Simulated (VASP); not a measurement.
Set up this calculation in VASP 6.6.1, as the native input.

* Task: single point
* Functional: PBE
* Dispersion: D3(BJ)
* Potentials or basis: VASP PAW PBE potentials, release 64 (Na_pv, Nb_sv, O, Pt)
* Cutoff: 520 eV
* k mesh: 2 × 2 × 1
* Occupations: fermi-dirac, width 0.02 eV
* Spin: no spin polarisation
* Dipole correction: no
* Further INCAR settings: LREAL = Auto; ALGO = Fast; EDIFF = 1e-06; NBANDS = 97

The structure of Na4Nb4PtO12 lies in POSCAR:

```
Na4Nb4PtO12
1.0
    5.5239180000      0.0000000000      0.0000000000
    0.0000000000      7.8120000000      0.0000000000
    0.0000000000      0.0000000000     15.1429390000
Na Nb O Pt
4 4 12 1
Direct
    0.0000000000      0.0000000000      0.0660374000
    0.5068909701      0.0000084251      0.3380617519
    0.0000000000      0.5000000000      0.0660374000
    0.5911274736      0.5000061868      0.2538556600
    0.5000000000      0.2500000000      0.0660374000
    1.0575258745      0.2558035524      0.2723430574
    0.5000000000      0.7500000000      0.0660374000
    1.0575177025      0.7442300677      0.2723451206
    0.5000000000      0.0000000000      0.0660374000
    0.8287692165      0.2487866217      0.0694023791
    0.3555814537      0.2580453816      0.1717438841
    1.1034253989     -0.0000015252      0.2459063179
    0.2252962817      0.2491611061      0.3831075718
    0.7468202085      0.2340551946      0.2984709481
    0.5000000000      0.5000000000      0.0660374000
    0.8287700503      0.7512138624      0.0694041142
    0.3555907571      0.7419550441      0.1717443342
    1.0120526118      0.5000024790      0.2178717457
    0.2252774758      0.7508507781      0.3831113756
    0.7468114905      0.7659578402      0.2984761252
    0.2226945339      0.5000052920      0.3876492052
```

The input as run:

INCAR

```
PREC = Accurate
ENCUT = 520
EDIFF = 1E-6
ISMEAR = -1
SIGMA = 0.02
LREAL = Auto
LASPH = True
NELM = 100
ALGO = Fast
ISIF = 2
LWAVE = False
LCHARG = False
GGA = PE
IVDW = 12
NBANDS = 97
```

KPOINTS

```
Automatic mesh
0
Gamma
  2 2 1
```

Potentials or basis: VASP PAW PBE potentials, release 64 (Na_pv, Nb_sv, O, Pt).

Run with:

```bash
$ cat potpaw_PBE.64/Na_pv/POTCAR potpaw_PBE.64/Nb_sv/POTCAR potpaw_PBE.64/O/POTCAR potpaw_PBE.64/Pt/POTCAR > POTCAR
$ mpirun -np 1 vasp_std > vasp.out
```

Results of the run:

* Largest force: 2.598 eV/Å
* Band gap on the k mesh: none (metal or under the smearing width)
* Dispersion energy per atom: -0.146 eV

Caveat: the k mesh is coarse (spacing up to 0.57 Å⁻¹), so the values aren't converged.

Run time: 10 min on 1 thread of AMD EPYC 9R45 96-Core Processor (Zen 5), on a shared host, peak memory 0.69 GiB.
